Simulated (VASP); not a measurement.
# BeAu (P-6m2) in VASP: single point with PBE

Aim: the single point of BeAu with PBE.

Program: VASP 6.6.1. These are calculated values, not measurements. Logs are shortened: lines on timing, memory, paths and dates and some standing lists are left out, and cuts for length are marked.

## Step 1: The cell of the first run

It takes space group P-6m2 (No. 187, hexagonal). Conventional cell: a = 3.347 Å, b = 3.347 Å, c = 2.924 Å, α = 90.00°, β = 90.00°, γ = 120.00°. Be (site symmetry -6m2) has 6 Au at 2.42 Å and 2 Be at 2.92 Å within 3.2 Å. Au (site symmetry -6m2) has 6 Be at 2.42 Å and 2 Au at 2.92 Å within 3.2 Å.

## Step 2: Single point, PBE

Input file POSCAR:

```
BeAu
1.0
    3.3470453536      0.0000000000      0.0000000000
   -1.6735226768      2.8986263038      0.0000000000
    0.0000000000      0.0000000000      2.9235845874
Be Au
1 1
Direct
    0.6666666667      0.3333333333      0.0000000000
    0.0000000000      0.0000000000      0.5000000000
```

Input file INCAR.step1:

```
  ALGO = Normal
  EDIFF = 1E-6
  ENCUT = 520
  GGA = PE
  ISIF = 2
  ISMEAR = 0
  LASPH = True
  LCHARG = True
  LMAXMIX = 4
  LREAL = False
  LWAVE = False
  NBANDS = 14
  NELM = 100
  PREC = Accurate
  SIGMA = 0.1
```

Input file KPOINTS.step1:

```
k-points
0
Gamma
  18 18 18
```

Input file INCAR.step2:

```
  ALGO = Normal
  EDIFF = 1E-6
  ENCUT = 520
  GGA = PE
  ICHARG = 11
  ISIF = 2
  ISMEAR = -5
  LASPH = True
  LCHARG = False
  LMAXMIX = 4
  LORBIT = 10
  LREAL = False
  LWAVE = False
  NBANDS = 14
  NEDOS = 2001
  NELM = 100
  PREC = Accurate
  SIGMA = 0.1
```

Input file KPOINTS.step2:

```
k-points
0
Gamma
  27 27 27
```

Potentials or basis: VASP PAW PBE potentials, release 64 (Be, Au).

Started as:

```bash
$ cat potpaw_PBE.64/Be/POTCAR potpaw_PBE.64/Au/POTCAR > POTCAR
$ cp INCAR.step1 INCAR
$ cp KPOINTS.step1 KPOINTS
$ mpirun -np 1 vasp_std > vasp.out
$ cp INCAR.step2 INCAR
$ cp KPOINTS.step2 KPOINTS
$ mpirun -np 1 vasp_std > vasp.out
```

OUTCAR:

```text
EDIFF = 1E-6
   ENCUT = 520
   GGA = PE
   ICHARG = 11
   ISIF = 2
   ISMEAR = -5
   LASPH = True
   LORBIT = 10
   LREAL = False
   NELM = 100
   PREC = Accurate

 ion  position               nearest neighbor table
   1  0.667  0.333  0.000-   2 2.42   2 2.42   2 2.42   2 2.42   2 2.42   2 2.42
   2  0.000  0.000  0.500-   1 2.42   1 2.42   1 2.42   1 2.42   1 2.42   1 2.42

  LATTYP: Found a hexagonal cell.
 ALAT       =     3.3470453536
 C/A-ratio  =     0.8734822145

  Lattice vectors:

 A1 = (   3.3470453536,   0.0000000000,   0.0000000000)
 A2 = (  -1.6735226768,   2.8986263038,   0.0000000000)
 A3 = (   0.0000000000,   0.0000000000,   2.9235845874)

Analysis of symmetry for initial positions (statically):
=====================================================================
 Subroutine PRICEL returns:
 Original cell was already a primitive cell.

 Routine SETGRP: Setting up the symmetry group for a
 hexagonal supercell.

 Subroutine GETGRP returns: Found 12 space group operations
 (whereof 12 operations were pure point group operations)
 out of a pool of 24 trial point group operations.

The static configuration has the point symmetry D_3h.

Analysis of symmetry for dynamics (positions and initial velocities):
=====================================================================
 Subroutine PRICEL returns:
 Original cell was already a primitive cell.

 Routine SETGRP: Setting up the symmetry group for a
 hexagonal supercell.

 Subroutine GETGRP returns: Found 12 space group operations
 (whereof 12 operations were pure point group operations)
 out of a pool of 24 trial point group operations.

The dynamic configuration has the point symmetry D_3h.

 Subroutine INISYM returns: Found 12 space group operations
 (whereof 12 operations are pure point group operations),
 and found     1 'primitive' translations

----------------------------------------------------------------------------------------

                                     Primitive cell

  volume of cell :      28.3641

  direct lattice vectors                    reciprocal lattice vectors
     3.347045354  0.000000000  0.000000000     0.298770974  0.172495502  0.000000000
    -1.673522677  2.898626304  0.000000000     0.000000000  0.344991004  0.000000000
     0.000000000  0.000000000  2.923584587     0.000000000  0.000000000  0.342045858

  length of vectors
     3.347045354  3.347045354  2.923584587     0.344991004  0.344991004  0.342045858

  position of ions in fractional coordinates (direct lattice)
     0.666666667  0.333333333  0.000000000
     0.000000000  0.000000000  0.500000000

  ion indices of the primitive-cell ions
   primitive index   ion index
                 1           1
                 2           2

----------------------------------------------------------------------------------------

 KPOINTS: k-points

Automatic generation of k-mesh.
 Grid dimensions read from file:
 generate k-points for:   27   27   27

 Generating k-lattice:

  Cartesian coordinates                     Fractional coordinates (reciprocal lattice)
     0.011065592  0.006388722  0.000000000     0.037037037  0.000000000  0.000000000
     0.000000000  0.012777445  0.000000000     0.000000000  0.037037037  0.000000000
     0.000000000  0.000000000  0.012668365     0.000000000  0.000000000  0.037037037

  Length of vectors
     0.012777445  0.012777445  0.012668365

  Shift w.r.t. Gamma in fractional coordinates (k-lattice)
     0.000000000  0.000000000  0.000000000

 TETIRR: Found  19590 inequivalent tetrahedra from   118098

 Subroutine IBZKPT returns following result:
 ===========================================

 Found   1050 irreducible k-points:

 Following reciprocal coordinates:
            Coordinates               Weight
  0.000000  0.000000  0.000000      1.000000
  0.037037  0.000000  0.000000      6.000000
  0.074074  0.000000  0.000000      6.000000
  0.111111  0.000000  0.000000      6.000000
  0.148148 -0.000000  0.000000      6.000000
  0.185185  0.000000  0.000000      6.000000
[... 16 lines left out ...]
  0.333333  0.037037  0.000000     12.000000
  0.370370  0.037037  0.000000     12.000000
 [... further k-points ...]
   k-points           NKPTS =   1050   k-points in BZ     NKDIM =   1050   number of bands    NBANDS=     14
   number of dos      NEDOS =   2001   number of ions     NIONS =      2
   total plane-waves  NPLWV =  18816
   dimension x,y,z NGX =    28 NGY =   28 NGZ =   24
   dimension x,y,z NGXF=    56 NGYF=   56 NGZF=   48
   ions per type =               1   1
   NGX,Y,Z   is equivalent  to a cutoff of  13.91, 13.91, 13.65 a.u.
   NGXF,Y,Z  is equivalent  to a cutoff of  27.81, 27.81, 27.29 a.u.
 SYSTEM =  unknown system
   PREC   = accura    normal or accurate (medium, high low for compatibility)
   ISTART =      0    job   : 0-new  1-cont  2-samecut
   ICHARG =     11    charge: 1-file 2-atom 10-const
   ISPIN  =      1    spin polarized calculation?
   LNONCOLLINEAR =      F non collinear calculations
   LSORBIT =      F    spin-orbit coupling
   LASPH  =      T    aspherical Exc in radial PAW
   ENCUT  =  520.0 eV  38.22 Ry    6.18 a.u.   6.22  6.22  5.44*2*pi/ulx,y,z
   NELM   =    100;   NELMIN=  2; NELMDL=  0     # of ELM steps
   EDIFF  = 0.1E-05   stopping-criterion for ELM
   LREAL  =      F    real-space projection
   EDIFFG = 0.1E-04   stopping-criterion for IOM
   NSW    =      0    number of steps for IOM
   IBRION =     -1    ionic relax: 0-MD 1-quasi-New 2-CG
   NFREE  =      0    steps in history (QN), initial steepest desc. (CG)
   ISIF   =      2    stress and relaxation
   ISYM   =      2    0-nonsym 1-usesym 2-fastsym
   POTIM  = 0.5000    time-step for ionic-motion
   TEBEG  =    0.0;   TEEND  =   0.0 temperature during run
   PSTRESS=    0.0 pullay stress
   NELECT =      13.0000    total number of electrons
   NUPDOWN=      -1.0000    fix difference up-down
   EMIN   =  10.00;   EMAX   =-10.00  energy-range for DOS
   EFERMI =   0.00;   METHOD = LEGACY
   ISMEAR =    -5;   SIGMA  =   0.10  broadening in eV -4-tet -1-fermi 0-gaus
   EFERMI_NEDOS =   21; number of points for ismear=-14 and -15
   IALGO  =     38    algorithm
   IMIX   =      4    mixing-type and parameters
     AMIX     =   0.40;   BMIX     =  1.00
     AMIX_MAG =   1.60;   BMIX_MAG =  1.00
  volume/ion in A,a.u.               =      14.18        95.71
  Fermi-wavevector in a.u.,A,eV,Ry     =   1.262213  2.385237 21.676566  1.593183
  Thomas-Fermi vector in A             =   2.395633
   LORBIT       =     10    0 simple, 1 ext, 2 COOP (PROOUT), +10 PAW based schemes
   GGA     = PE    functional components
   LHFCALC =     F    Hartree Fock is set to
   AEXX    =    0.0000 exact exchange contribution
   IVDW    =     0    specifies the selected vdW correction
   LEPSILON=     F    determine dielectric tensor
   LRPA    =     F    only Hartree local field effects (RPA)
 non-spin polarized calculation
 Fermi weights with tetrahedron method with Bloechl corrections
  energy-cutoff  :      520.00
  volume of cell :       28.36
 maximum number of plane-waves:       803
 NGX is ok and might be reduce to    28

 number of electron      13.0000000 magnetization

 Free energy of the ion-electron system (eV)
  ---------------------------------------------------
  ext. energy  EPLUGINS =         0.00000000
  ---------------------------------------------------
  free energy    TOTEN  =        -7.08307728 eV

  energy without entropy =       -7.08307728  energy(sigma->0) =       -7.08307728

 E-fermi :   7.6066     XC(G=0): -11.3413

 val. band max:        7.7030846025   @ k =   0.3333   0.3333   0.2222
 cond. band min:       7.4776893719   @ k =   0.3333   0.3333   0.1852
 fundamental gap:     -0.2253952306
 Fermi energy:         7.6066446825

 k-point     1 :       0.0000    0.0000    0.0000
  band No.  band energies     occupation
      1      -2.3298      2.00000
      2       1.1042      2.00000
      3       2.0630      2.00000
      4       2.0630      2.00000
      5       3.6151      2.00000
      6       3.6151      2.00000
      7      12.6035      0.00000
      8      13.6360      0.00000
      9      13.6360      0.00000
     10      17.2355      0.00000
     11      18.7865      0.00000
     12      18.7865      0.00000
     13      20.6059      0.00000
     14      24.1629      0.00000

 k-point     2 :       0.0370    0.0000    0.0000
  band No.  band energies     occupation
      1      -2.3051      2.00000
      2       1.1094      2.00000
      3       2.0545      2.00000
      4       2.0788      2.00000
      5       3.6018      2.00000
      6       3.6131      2.00000
      7      12.6432      0.00000
      8      13.4984      0.00000
      9      13.5505      0.00000
     10      17.2254      0.00000
     11      18.7977      0.00000
     12      18.8978      0.00000
     13      20.7275      0.00000
     14      24.2172      0.00000
[... 343 lines left out ...]
      1      -0.6098      2.00000
      2       1.1970      2.00000
      3       2.3175      2.00000
      4       2.9343      2.00000
      5       3.2169      2.00000
      6       3.4921      2.00000
      7       7.2966      1.89732
      8      10.2326      0.00000
      9      15.2037      0.00000
     10      17.2783      0.00000
     11      20.2401      0.00000
     12      21.9244      0.00000
     13      23.3532      0.00000
     14      24.2669      0.00000

 k-point    24 :       0.3704    0.0370    0.0000
  band No.  band energies     occupation
      1      -0.4133      2.00000
      2       1.1738      2.00000
      3       2.5845      2.00000
      4       2.8732      2.00000
      5       3.3821      2.00000
      6       3.4794      2.00000
      7       6.5446      2.00000
      8       9.9419      0.00000
      9      15.5255      0.00000
     10      17.2833      0.00000
     11      20.0638      0.00000
     12      22.3770      0.00000
     13      23.0972      0.00000
     14      24.8401      0.00000

 [... further k-points ...]

------------------------ aborting loop because EDIFF is reached ----------------------------------------

  FORCE on cell =-STRESS in cart. coord.  units (eV):
  Direction    XX          YY          ZZ          XY          YZ          ZX
  --------------------------------------------------------------------------------------
  -------------------------------------------------------------------------------------
  Total       -0.0136804     -0.0136804     -0.0081132      0.0000000      0.0000000      0.0000000
  in kB       -0.7727521     -0.7727521     -0.4582839      0.0000000      0.0000000      0.0000000
  external PRESSURE =      -0.6679294 kB  Pullay stress =       0.0000000 kB

 VOLUME and BASIS-vectors are now :
 -----------------------------------------------------------------------------
  energy-cutoff  :      520.00
  volume of cell :       28.36
      direct lattice vectors                 reciprocal lattice vectors
     3.347045354  0.000000000  0.000000000     0.298770974  0.172495502  0.000000000
    -1.673522677  2.898626304  0.000000000     0.000000000  0.344991004  0.000000000
     0.000000000  0.000000000  2.923584587     0.000000000  0.000000000  0.342045858

 POSITION                                       TOTAL-FORCE (eV/Angst)
 -----------------------------------------------------------------------------------
      1.67352      0.96621      0.00000        -0.000000      0.000000      0.000000
      0.00000      0.00000      1.46179         0.000000      0.000000      0.000000
 -----------------------------------------------------------------------------------
    total drift:                                0.000023     -0.000013      0.000000

  FREE ENERGIE OF THE ION-ELECTRON SYSTEM (eV)
  ---------------------------------------------------
  free  energy   TOTEN  =        -7.0830772797 eV

  energy  without entropy=       -7.0830772797  energy(sigma->0) =       -7.08307728

 total charge

# of ion       s       p       d       tot
------------------------------------------
    1        0.399   0.534   0.000   0.933
    2        0.705   0.445   8.641   9.791
--------------------------------------------------
tot          1.104   0.979   8.641  10.724
```

Run time: 3.3 min. Hardware: 1 thread of Intel Xeon Platinum 8559C (Emerald Rapids), shared host; peak memory 0.55 GiB.

Results:

```
Valence electrons inside the program's atomic spheres : Be 0.93; Au 9.79
```

Caveat: spin-orbit coupling is left out, which moves the levels of the heavy elements.
